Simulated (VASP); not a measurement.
# ScHg (R3m) in VASP: electric field gradients with PBEsol

Aim: the electric field gradients of ScHg with PBEsol.

Program: VASP 6.6.1. These are calculated values, not measurements. Logs are shortened: lines on timing, memory, paths and dates and some standing lists are left out, and cuts for length are marked.

## Step 1: The cell of the first run

Symmetry: R3m, No. 160, trigonal system. The conventional cell has a = 4.921 Å, b = 4.921 Å, c = 6.028 Å, α = 90.00°, β = 90.00°, γ = 120.00°. Within 2.6 Å of Sc (site symmetry 3m) lie 1 Hg at 1.93 Å. Within 2.6 Å of Hg (site symmetry 3m) lie 1 Sc at 1.93 Å.

## Step 2: Electric field gradients, PBEsol (shortest bond scaled by 0.64)

File INCAR:

```
SYSTEM = ScHg
PREC     = Accurate       ! precision mode
ENCUT    = 520            ! plane-wave cutoff, eV
EDIFF    = 1E-8           ! SCF threshold, eV
ISMEAR   = -1             ! smearing method
SIGMA    = 0.05           ! smearing width, eV
LREAL    = .FALSE.        ! projectors in reciprocal space
LASPH    = .TRUE.         ! aspherical terms in the spheres
NELM     = 80             ! most SCF steps
ALGO     = Normal         ! electronic algorithm
ISIF     = 2              ! what is computed and relaxed
LWAVE    = .FALSE.        ! write WAVECAR
LCHARG   = .FALSE.        ! write CHGCAR
GGA      = PS             ! functional
LEFG     = .TRUE.       
NBANDS   = 18             ! bands
```

File KPOINTS:

```
regular mesh
0
G
  9 9 9
  0 0 0
```

File POSCAR:

```
ScHg
1.0
    3.4800000000      0.0000000000      0.0000000000
    0.0000000000      3.4800000000      0.0000000000
    0.0000000000      0.0000000000      3.4800000000
Sc Hg
1 1
Direct
    0.4100000000      0.4100000000      0.4100000000
    0.0900000000      0.0900000000      0.0900000000
```

Potentials or basis: VASP PAW PBE potentials, release 64 (Sc_sv, Hg).

Started as:

```console
$ cat potpaw_PBE.64/Sc_sv/POTCAR potpaw_PBE.64/Hg/POTCAR > POTCAR
$ mpirun -np 1 vasp_std > vasp.out
```

OUTCAR:

```text
SYSTEM = ScHg
   PREC = Accurate
   ENCUT = 520
   EDIFF = 1E-8
   ISMEAR = -1
   LREAL = .FALSE.
   LASPH = .TRUE.
   NELM = 80
   ISIF = 2
   GGA = PS

 ion  position               nearest neighbor table
   1  0.410  0.410  0.410-   2 1.93   2 2.84   2 2.84   2 2.84   2 3.53   2 3.53   2 3.53
   2  0.090  0.090  0.090-   1 1.93   1 2.84   1 2.84   1 2.84   1 3.53   1 3.53   1 3.53

  LATTYP: Found a simple cubic cell.
 ALAT       =     3.4800000000

  Lattice vectors:

 A1 = (   3.4800000000,   0.0000000000,   0.0000000000)
 A2 = (   0.0000000000,   3.4800000000,   0.0000000000)
 A3 = (   0.0000000000,   0.0000000000,   3.4800000000)

Analysis of symmetry for initial positions (statically):
=====================================================================
 Subroutine PRICEL returns:
 Original cell was already a primitive cell.

 Routine SETGRP: Setting up the symmetry group for a
 simple cubic supercell.

 Subroutine GETGRP returns: Found  6 space group operations
 (whereof  6 operations were pure point group operations)
 out of a pool of 48 trial point group operations.

The static configuration has the point symmetry C_3v.

Analysis of symmetry for dynamics (positions and initial velocities):
=====================================================================
 Subroutine PRICEL returns:
 Original cell was already a primitive cell.

 Routine SETGRP: Setting up the symmetry group for a
 simple cubic supercell.

 Subroutine GETGRP returns: Found  6 space group operations
 (whereof  6 operations were pure point group operations)
 out of a pool of 48 trial point group operations.

The dynamic configuration has the point symmetry C_3v.

 Subroutine INISYM returns: Found  6 space group operations
 (whereof  6 operations are pure point group operations),
 and found     1 'primitive' translations

----------------------------------------------------------------------------------------

                                     Primitive cell

  volume of cell :      42.1442

  direct lattice vectors                    reciprocal lattice vectors
[... 121 lines left out ...]
 maximum number of plane-waves:      1149
 NGX is ok and might be reduce to    28
   NGX = 13   NGY = 13   NGZ = 13

 number of electron      22.9999997 magnetization

 Free energy of the ion-electron system (eV)
  ---------------------------------------------------
  ext. energy  EPLUGINS =         0.00000000
  ---------------------------------------------------
  free energy    TOTEN  =        -2.89899403 eV

  energy without entropy =       -2.88724903  energy(sigma->0) =       -2.89312153

 E-fermi :   4.2132     XC(G=0): -10.9565

 val. band max:        4.2033391950   @ k =  -0.2222   0.3333   0.2222
 cond. band min:       4.2220634817   @ k =  -0.2222   0.2222   0.2222
 fundamental gap:      0.0187242867
 Fermi energy:         4.2131953696

 k-point     1 :       0.0000    0.0000    0.0000
  band No.  band energies     occupation
      1     -45.2256      2.00000
      2     -24.6714      2.00000
      3     -23.7917      2.00000
      4     -23.7917      2.00000
      5      -5.3196      2.00000
      6      -5.3196      2.00000
[... 481 lines left out ...]
      5      -5.2417      2.00000
      6      -4.6346      2.00000
[... 10 lines left out ...]
     17       9.0764      0.00000
     18       9.8099      0.00000

 [... further k-points ...]

------------------------ aborting loop because EDIFF is reached ----------------------------------------

  FORCE on cell =-STRESS in cart. coord.  units (eV):
  Direction    XX          YY          ZZ          XY          YZ          ZX
  --------------------------------------------------------------------------------------
  -------------------------------------------------------------------------------------
  Total       12.9049495     12.9049495     12.9049495     12.0902563     12.0902563     12.0902563
  in kB      490.6018249    490.6018249    490.6018249    459.6299907    459.6299907    459.6299907
  external PRESSURE =     490.6018249 kB  Pullay stress =       0.0000000 kB

 VOLUME and BASIS-vectors are now :
 -----------------------------------------------------------------------------
  energy-cutoff  :      520.00
  volume of cell :       42.14
      direct lattice vectors                 reciprocal lattice vectors
     3.480000000  0.000000000  0.000000000     0.287356322  0.000000000  0.000000000
     0.000000000  3.480000000  0.000000000     0.000000000  0.287356322  0.000000000
     0.000000000  0.000000000  3.480000000     0.000000000  0.000000000  0.287356322

 POSITION                                       TOTAL-FORCE (eV/Angst)
 -----------------------------------------------------------------------------------
      1.42680      1.42680      1.42680        11.581662     11.581662     11.581662
      0.31320      0.31320      0.31320       -11.581662    -11.581662    -11.581662
 -----------------------------------------------------------------------------------
    total drift:                                0.000115      0.000115      0.000115

  FREE ENERGIE OF THE ION-ELECTRON SYSTEM (eV)
  ---------------------------------------------------
  free  energy   TOTEN  =        -2.8989940317 eV

  energy  without entropy=       -2.8872490342  energy(sigma->0) =       -2.89312153

 Electric field gradients (V/A^2)
---------------------------------------------------------------------
 ion       V_xx      V_yy      V_zz      V_xy      V_xz      V_yz
---------------------------------------------------------------------
   1       0.000    -0.000     0.000    -2.045    -2.045    -2.045
   2      -0.000    -0.000     0.000   271.177   271.177   271.177
---------------------------------------------------------------------

 Electric field gradients after diagonalization (V/A^2)
 (convention: |V_zz| > |V_xx| > |V_yy|)
----------------------------------------------------------------------
 ion       V_xx      V_yy      V_zz     asymmetry (V_yy - V_xx)/ V_zz
----------------------------------------------------------------------
   1       2.045     2.045    -4.090       0.000
   2    -271.177  -271.177   542.354       0.000
----------------------------------------------------------------------

           NMR quadrupolar parameters

 Cq : quadrupolar parameter    Cq=e*Q*V_zz/h
 eta: asymmetry parameters     (V_yy - V_xx)/ V_zz
 Q  : nuclear electric quadrupole moment in mb (millibarn)
----------------------------------------------------------------------
 ion       Cq(MHz)       eta       Q (mb)
----------------------------------------------------------------------
   1      -0.010       0.000       1.000
   2       1.311       0.000       1.000
----------------------------------------------------------------------
```

Wall time 66 s (1 thread of Intel Xeon Platinum 8488C (Sapphire Rapids), shared host); peak memory 0.2 GiB.

What came out:

```
Free energy                             : -2.8990 eV
Pressure                                : 49.1 GPa
Largest force                           : 20.060 eV/Å
Band gap on the k mesh                  : zero (an odd number of electrons rules out a gap without spin polarisation)
Largest electric field gradient by atom : Sc -4.1; Hg +542.4 V/Å²
```

Forces on the atoms (eV/Å):
```
Sc   11.582  11.582  11.582
Hg  -11.582 -11.582 -11.582
```

Stress tensor (GPa, compression positive):
```
49.06 45.96 45.96
45.96 49.06 45.96
45.96 45.96 49.06
```

Electric field gradients, principal values (V/Å²):
| atom | least | middle | greatest (by size) |
| --- | --- | --- | --- |
| 1 Sc | 2.045 | 2.045 | -4.090 |
| 2 Hg | -271.177 | -271.177 | 542.354 |

Caveat: the cell differs from its parent crystal (shortest bond scaled by 0.64); atoms lie so close that the PAW spheres overlap strongly, which falsifies energies and pressures; the cell stands under pressure; without QUAD_EFG the Cq values of the log hold for a quadrupole moment of 1 mb, not for the nuclei; the PAW data sets were made with another functional, which shifts forces and pressure a little; spin-orbit coupling is left out, which moves the levels of the heavy elements.
